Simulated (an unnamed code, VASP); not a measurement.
# ZnWO4: VASP beside the unnamed code

One calculation is typed for both programs; each brings its own data sets. How far apart do they land? The two relaxations start from unlike cells of this crystal (the structure described is the unnamed code's start), so only their ends are compared.

Method: plane waves, with VASP 6.6.1 beside it; PBE, in the unnamed code.

## (1) Set-up

The structure is monoclinic, space group P2/c (No. 13). Conventional cell: a = 4.699 Å, b = 5.729 Å, c = 4.937 Å, α = 90.00°, β = 90.61°, γ = 90.00°. Zn has 6 O at 2.03 to 2.23 Å nearest. W has 6 O at 1.80 to 2.14 Å nearest. O has 2 W at 1.92 to 2.14 Å and 1 Zn at 2.03 Å nearest. O has 1 W at 1.80 Å and 2 Zn at 2.09 to 2.23 Å nearest. Farther neighbours and most contacts between anions are not listed.

As a file:

```
Zn W O
1.0
     4.69860    0.00000    0.00000
     0.00000    5.72930    0.00000
    -0.05299    0.00000    4.93642
Zn W O
2 2 8
Direct
  0.50000 0.68400 0.25000
  0.50000 0.31600 0.75000
  0.00000 0.18258 0.25000
  0.00000 0.81742 0.75000
  0.21690 0.10510 0.93630
  0.78310 0.10510 0.56370
  0.78310 0.89490 0.06370
  0.21690 0.89490 0.43630
  0.25650 0.37770 0.39960
  0.74350 0.37770 0.10040
  0.74350 0.62230 0.60040
  0.25650 0.62230 0.89960
```

## (2) VASP: relaxation of cell and atoms, PBE

The relaxed volume is the usual yardstick between codes: in a stiff, nearly cubic crystal its relative difference is about their pressure difference at one cell divided by the bulk modulus.

Lines of VASP's logs that name or quote its potential files are left out.

Contents of INCAR:

```
SYSTEM = ZnWO4
PREC = Accurate
ENCUT = 600
EDIFF = 1E-07
NELM = 120
ISMEAR = 0
SIGMA = 0.02
LREAL = .FALSE.
ALGO = Normal
GGA = PE
NBANDS = 54
LASPH = .TRUE.
LORBIT = 11
LWAVE = .FALSE.
LCHARG = .FALSE.
ISIF = 3
IBRION = 2
NSW = 80
EDIFFG = -0.005
GGA_COMPAT = .FALSE.
NELMIN = 4
EFERMI = MIDGAP
KPAR = 2
```

Contents of POSCAR:

```
ZnWO4
1.0
    4.7359308904      0.0000000000     -0.0099122825
    0.0000000000      5.8135558691      0.0000000000
   -0.0637880143      0.0000000000      4.9705585852
Zn W O
2 2 8
Direct
    0.5000000000      0.6808896509      0.2500000000
    0.5000000000      0.3191103491      0.7500000000
    0.0000000000      0.1799547505      0.2500000000
    0.0000000000      0.8200452495      0.7500000000
    0.2150986329      0.1054596727      0.9360034697
    0.7849011520      0.1054596727      0.5639963278
    0.7849011542      0.8945403273      0.0639965303
    0.2150986329      0.8945403273      0.4360034697
    0.2562025758      0.3735359246      0.4022188710
    0.7437974242      0.3735359246      0.0977811290
    0.7437974242      0.6264640754      0.5977811290
    0.2562025735      0.6264640754      0.9022186684
```

Contents of KPOINTS:

```
Automatic mesh
0
Gamma
4 4 4
0 0 0
```

Potentials, in the order of the species: Zn, W and O (PBE family, release 64).

Started as:

```bash
$ mpirun -np 2 vasp_std
```

Numbers of over 12 decimals in the logs are rounded to 6 here.

The program printed:

```text
[banner, memory and clock lines left out]
running    2 mpi-ranks, on    1 nodes
 distrk:  each k-point on    1 cores,    2 groups
 distr:  one band on    1 cores,    1 groups

 POSCAR found type information on POSCAR ZnW O
 POSCAR found :  3 types and      12 ions
 LDA part: xc-table for (Slater+PW92), standard interpolation
 POSCAR, INCAR and KPOINTS ok, starting setup
 FFT: planning ... GRIDC
 FFT: planning ... GRID_SOFT
 FFT: planning ... GRID
 WAVECAR not read
 entering main loop
       N       E                     dE             d eps       ncg     rms          rms(c)
DAV:   1     0.103544735203E+04    0.10354E+04   -0.43941E+04  3240   0.202E+03
DAV:   2     0.658935771777E+02   -0.96955E+03   -0.91231E+03  3424   0.536E+02
DAV:   3    -0.102891484464E+03   -0.16879E+03   -0.16442E+03  3568   0.212E+02
DAV:   4    -0.111670541669E+03   -0.87791E+01   -0.86861E+01  3816   0.529E+01
DAV:   5    -0.111822584267E+03   -0.15204E+00   -0.15160E+00  3906   0.710E+00    0.715E+01
DAV:   6    -0.917931738024E+02    0.20029E+02   -0.86362E+01  4874   0.731E+01    0.176E+01
DAV:   7    -0.912205404276E+02    0.57263E+00   -0.15899E+01  4130   0.248E+01    0.247E+01
DAV:   8    -0.907227601989E+02    0.49778E+00   -0.16620E+00  4050   0.150E+01    0.366E+00
DAV:   9    -0.906950878612E+02    0.27672E-01   -0.32795E-01  4648   0.998E+00    0.816E-01
DAV:  10    -0.906986555077E+02   -0.35676E-02   -0.59106E-02  3732   0.154E+00    0.290E-01
DAV:  11    -0.906992041810E+02   -0.54867E-03   -0.77889E-03  3888   0.471E-01    0.224E-01
DAV:  12    -0.906993516087E+02   -0.14743E-03   -0.99178E-04  4810   0.314E-01    0.867E-02
DAV:  13    -0.906994748641E+02   -0.12326E-03   -0.44138E-04  4140   0.181E-01    0.428E-02
DAV:  14    -0.906994706146E+02    0.42495E-05   -0.99359E-05  4228   0.640E-02    0.371E-02
DAV:  15    -0.906994713442E+02   -0.72965E-06   -0.56342E-06  4494   0.232E-02    0.169E-02
DAV:  16    -0.906994732261E+02   -0.18818E-05   -0.81880E-06  4584   0.249E-02    0.235E-02
DAV:  17    -0.906994724379E+02    0.78812E-06   -0.30547E-06  4614   0.209E-02    0.613E-03
DAV:  18    -0.906994723395E+02    0.98418E-07   -0.46595E-07  3050   0.359E-03
   1 F= -.90699472E+02 E0= -.90699472E+02  d E =-.906995E+02
[...]
2 F= -.90699463E+02 E0= -.90699463E+02  d E =0.970786E-05
[...]
3 F= -.90699477E+02 E0= -.90699477E+02  d E =-.496199E-05
 curvature:  -0.14 expect dE=-0.149E-05 dE for cont linesearch -0.111E-06
 ZBRENT: interpolating
 opt :   0.3319  next Energy=   -90.699477 (dE=-0.509E-05)
 bond charge predicted
       N       E                     dE             d eps       ncg     rms          rms(c)
DAV:   1    -0.906994779069E+02   -0.56390E-06   -0.14206E-05  4212   0.336E-02    0.564E-03
DAV:   2    -0.906994774749E+02    0.43200E-06   -0.20896E-06  4546   0.204E-02    0.652E-03
DAV:   3    -0.906994773766E+02    0.98350E-07   -0.11116E-07  2022   0.249E-03    0.303E-03
DAV:   4    -0.906994772710E+02    0.10560E-06   -0.35468E-08  1812   0.236E-03    0.939E-04
DAV:   5    -0.906994772273E+02    0.43618E-07   -0.28530E-08  1704   0.159E-03
   4 F= -.90699477E+02 E0= -.90699477E+02  d E =-.488780E-05
 curvature:  -0.17 expect dE=-0.102E-05 dE for cont linesearch -0.757E-08
 trial: gam= 0.33866 g(F)=  0.524E-05 g(S)=  0.893E-06 ort =-0.979E-06 (trialstep = 0.866E+00)
 search vector abs. value=  0.787E-05
 reached required accuracy - stopping structural energy minimisation
```

Parts of OUTCAR (step 2):

```text
ion  position               nearest neighbor table
   1  0.500  0.681  0.250-   7 2.06   8 2.06  11 2.09  12 2.09   9 2.26  10 2.26
   2  0.500  0.319  0.750-   6 2.06   5 2.06   9 2.09  10 2.09  12 2.26  11 2.26
   3  0.000  0.180  0.250-   9 1.81  10 1.81   6 1.93   5 1.93   8 2.15   7 2.15   4 3.25   4 3.25

  LATTYP: Found a simple monoclinic cell.
 ALAT       =     4.7359412636
 B/A-ratio  =     1.2275396897
 C/A-ratio  =     1.0496261657
 COS(beta)  =    -0.0149249021

 Subroutine GETGRP returns: Found  4 space group operations
 (whereof  2 operations were pure point group operations)

The static configuration has the point symmetry S_2 .
 The point group associated with its full space group is C_2h.

 Found     30 irreducible k-points:

   k-points           NKPTS =     30   k-points in BZ     NKDIM =     30   number of bands    NBANDS=     54

   dimension x,y,z NGX =    40 NGY =   48 NGZ =   40
   dimension x,y,z NGXF=    80 NGYF=   96 NGZF=   80

   ENCUT  =  600.0 eV  44.10 Ry    6.64 a.u.   9.46 11.61  9.93*2*pi/ulx,y,z

   NELECT =      84.0000    total number of electrons

 k-points in reciprocal lattice and weights: Automatic mesh
   0.00000000  0.00000000  0.00000000       0.016
   0.25000000  0.00000000  0.00000000       0.031
   0.50000000  0.00000000  0.00000000       0.016
   0.00000000  0.25000000  0.00000000       0.031
   0.25000000  0.25000000  0.00000000       0.062
   0.50000000  0.25000000  0.00000000       0.031
   0.00000000  0.50000000  0.00000000       0.016
   0.25000000  0.50000000  0.00000000       0.031
   0.50000000  0.50000000  0.00000000       0.016
[...]
0.25000000  0.50000000  0.50000000       0.031
   0.50000000  0.50000000  0.50000000       0.016

 average (electrostatic) potential at core
       1 -34.9776       2 -34.9776       3 -44.5424       4 -44.5424       5 -72.1837
       6 -72.1837       7 -72.1837       8 -72.1837       9 -72.4739      10 -72.4739
      11 -72.4739      12 -72.4739

 E-fermi :   3.0150

 k-point     1 :       0.0000    0.0000    0.0000
  band No.  band energies     occupation
    ...
     38       0.8112      2.00000
     39       0.9564      2.00000
     40       1.2300      2.00000
     41       1.3744      2.00000
     42       1.4244      2.00000
     43       4.8976      0.00000
     44       5.2987      0.00000
     45       5.3010      0.00000
     46       5.3265      0.00000
     47       5.9953      0.00000
    ...

 k-point     2 :       0.2500    0.0000    0.0000
  band No.  band energies     occupation
    ...
     38       0.8055      2.00000
     39       0.9326      2.00000
     40       1.0720      2.00000
     41       1.4134      2.00000
     42       1.4731      2.00000
     43       5.0015      0.00000
     44       5.1734      0.00000
     45       5.2079      0.00000
     46       5.3791      0.00000
     47       6.0524      0.00000
    ...

 k-point     3 :       0.5000    0.0000    0.0000
  band No.  band energies     occupation
    ...
     38       0.9115      2.00000
     39       1.2342      2.00000
     40       1.3262      2.00000
     41       1.4545      2.00000
     42       1.5041      2.00000
     43       5.0634      0.00000
     44       5.1261      0.00000
     45       5.1409      0.00000
     46       5.5596      0.00000
     47       5.7242      0.00000
    ...

  Total       -0.0013556     -0.0106884     -0.0092924      0.0000000      0.0000000      0.0031468
  in kB       -0.0158729     -0.1251529     -0.1088061      0.0000000      0.0000000      0.0368462
  external PRESSURE =      -0.0832773 kB  Pullay stress =       0.0000000 kB

  energy-cutoff  :      600.00
  volume of cell :      136.83
      direct lattice vectors                 reciprocal lattice vectors
     4.735733973  0.000000000 -0.009994242     0.211166237  0.000000000  0.002713595
     0.000000000  5.813245221  0.000000000     0.000000000  0.172020956  0.000000000
    -0.063871828  0.000000000  4.970371502     0.000424605  0.000000000  0.201197661

 POSITION                                       TOTAL-FORCE (eV/Angst)
 -----------------------------------------------------------------------------------
      2.35190      3.95816      1.23760         0.000000     -0.000104     -0.000000
      2.31996      1.85508      3.72278         0.000000      0.000104     -0.000000
     -0.01597      1.04620      1.24259         0.000000     -0.003475     -0.000000
     -0.04790      4.76704      3.72778         0.000000      0.003475     -0.000000
      0.95887      0.61302      4.65013         0.001308     -0.001167     -0.000342
      3.68106      0.61302      2.79543        -0.001308     -0.001167      0.000342
      3.71299      5.20022      0.31025        -0.001308      0.001167      0.000342
      0.99081      5.20022      2.16494         0.001308      0.001167     -0.000342
      1.18758      2.17142      1.99661         0.002231      0.002852      0.002190
      3.51622      2.17142      0.47858        -0.002231      0.002852     -0.002190
      3.48428      3.64183      2.96377        -0.002231     -0.002852     -0.002190
      1.15564      3.64183      4.48179         0.002231     -0.002852      0.002190
 -----------------------------------------------------------------------------------
    total drift:                                0.002344     -0.000061      0.002541

  FREE ENERGIE OF THE ION-ELECTRON SYSTEM (eV)
  ---------------------------------------------------
  free  energy   TOTEN  =       -90.6994772273 eV

  energy  without entropy=      -90.6994772273  energy(sigma->0) =      -90.69947723

 reached required accuracy - stopping structural energy minimisation

 total charge
# of ion       s       p       d       tot
------------------------------------------
    1        0.363   0.356   9.887  10.606
    2        0.363   0.356   9.887  10.606
    3        0.719   1.030   4.134   5.883
    4        0.719   1.030   4.134   5.883
    5        1.561   3.485   0.000   5.046
    6        1.561   3.485   0.000   5.046
    7        1.561   3.485   0.000   5.046
    8        1.561   3.485   0.000   5.046
    9        1.571   3.452   0.000   5.023
   10        1.571   3.452   0.000   5.023
   11        1.571   3.452   0.000   5.023
   12        1.571   3.452   0.000   5.023
--------------------------------------------------
tot         14.690  30.524  28.041  73.255

[... 3 further parts left out ...]
```

CONTCAR:

```
ZnWO4
   1.00000000000000
     4.7357339725880552    0.0000000000000000   -0.0099942418911900
     0.0000000000000000    5.8132452211402130    0.0000000000000000
    -0.0638718283013067    0.0000000000000000    4.9703715019426191
  Zn              W               O
     2     2     8
Direct
     0.5000000000000000    0.6808868349519658    0.2500000000000000
     0.5000000000000000    0.3191131650480341    0.7500000000000000
     0.0000000000000000    0.1799688777916483    0.2500000000000000
     0.0000000000000000    0.8200311222083517    0.7500000000000000
     0.2150993815772008    0.1054530268676810    0.9360022313502725
     0.7849004033228045    0.1054530268676810    0.5639975661497232
     0.7849004055228012    0.8945469731323189    0.0639977686497274
     0.2150993815772008    0.8945469731323189    0.4360022313502726
     0.2561942140663249    0.3735296366805408    0.4022173523923652
     0.7438057859336750    0.3735296366805408    0.0977826476076348
     0.7438057859336750    0.6264703633194593    0.5977826476076348
     0.2561942117663194    0.6264703633194593    0.9022171497923662
```

[end of part 1 of 2]

[Lines on the potential files, build, host, timing and source positions are cut from VASP's logs without a mark.]

[Logs are printed without paths, hosts, clocks, repeated set-up lines and the standing remarks that a program may print on its own settings, such as how far it seeks lower states.]

[Hosts, paths, dates, database ids (printed as entryN), source tags and the programs' standing remarks are cut or masked in the printed files.]

[VASP runs that did not converge can be left out without a line of their own.]
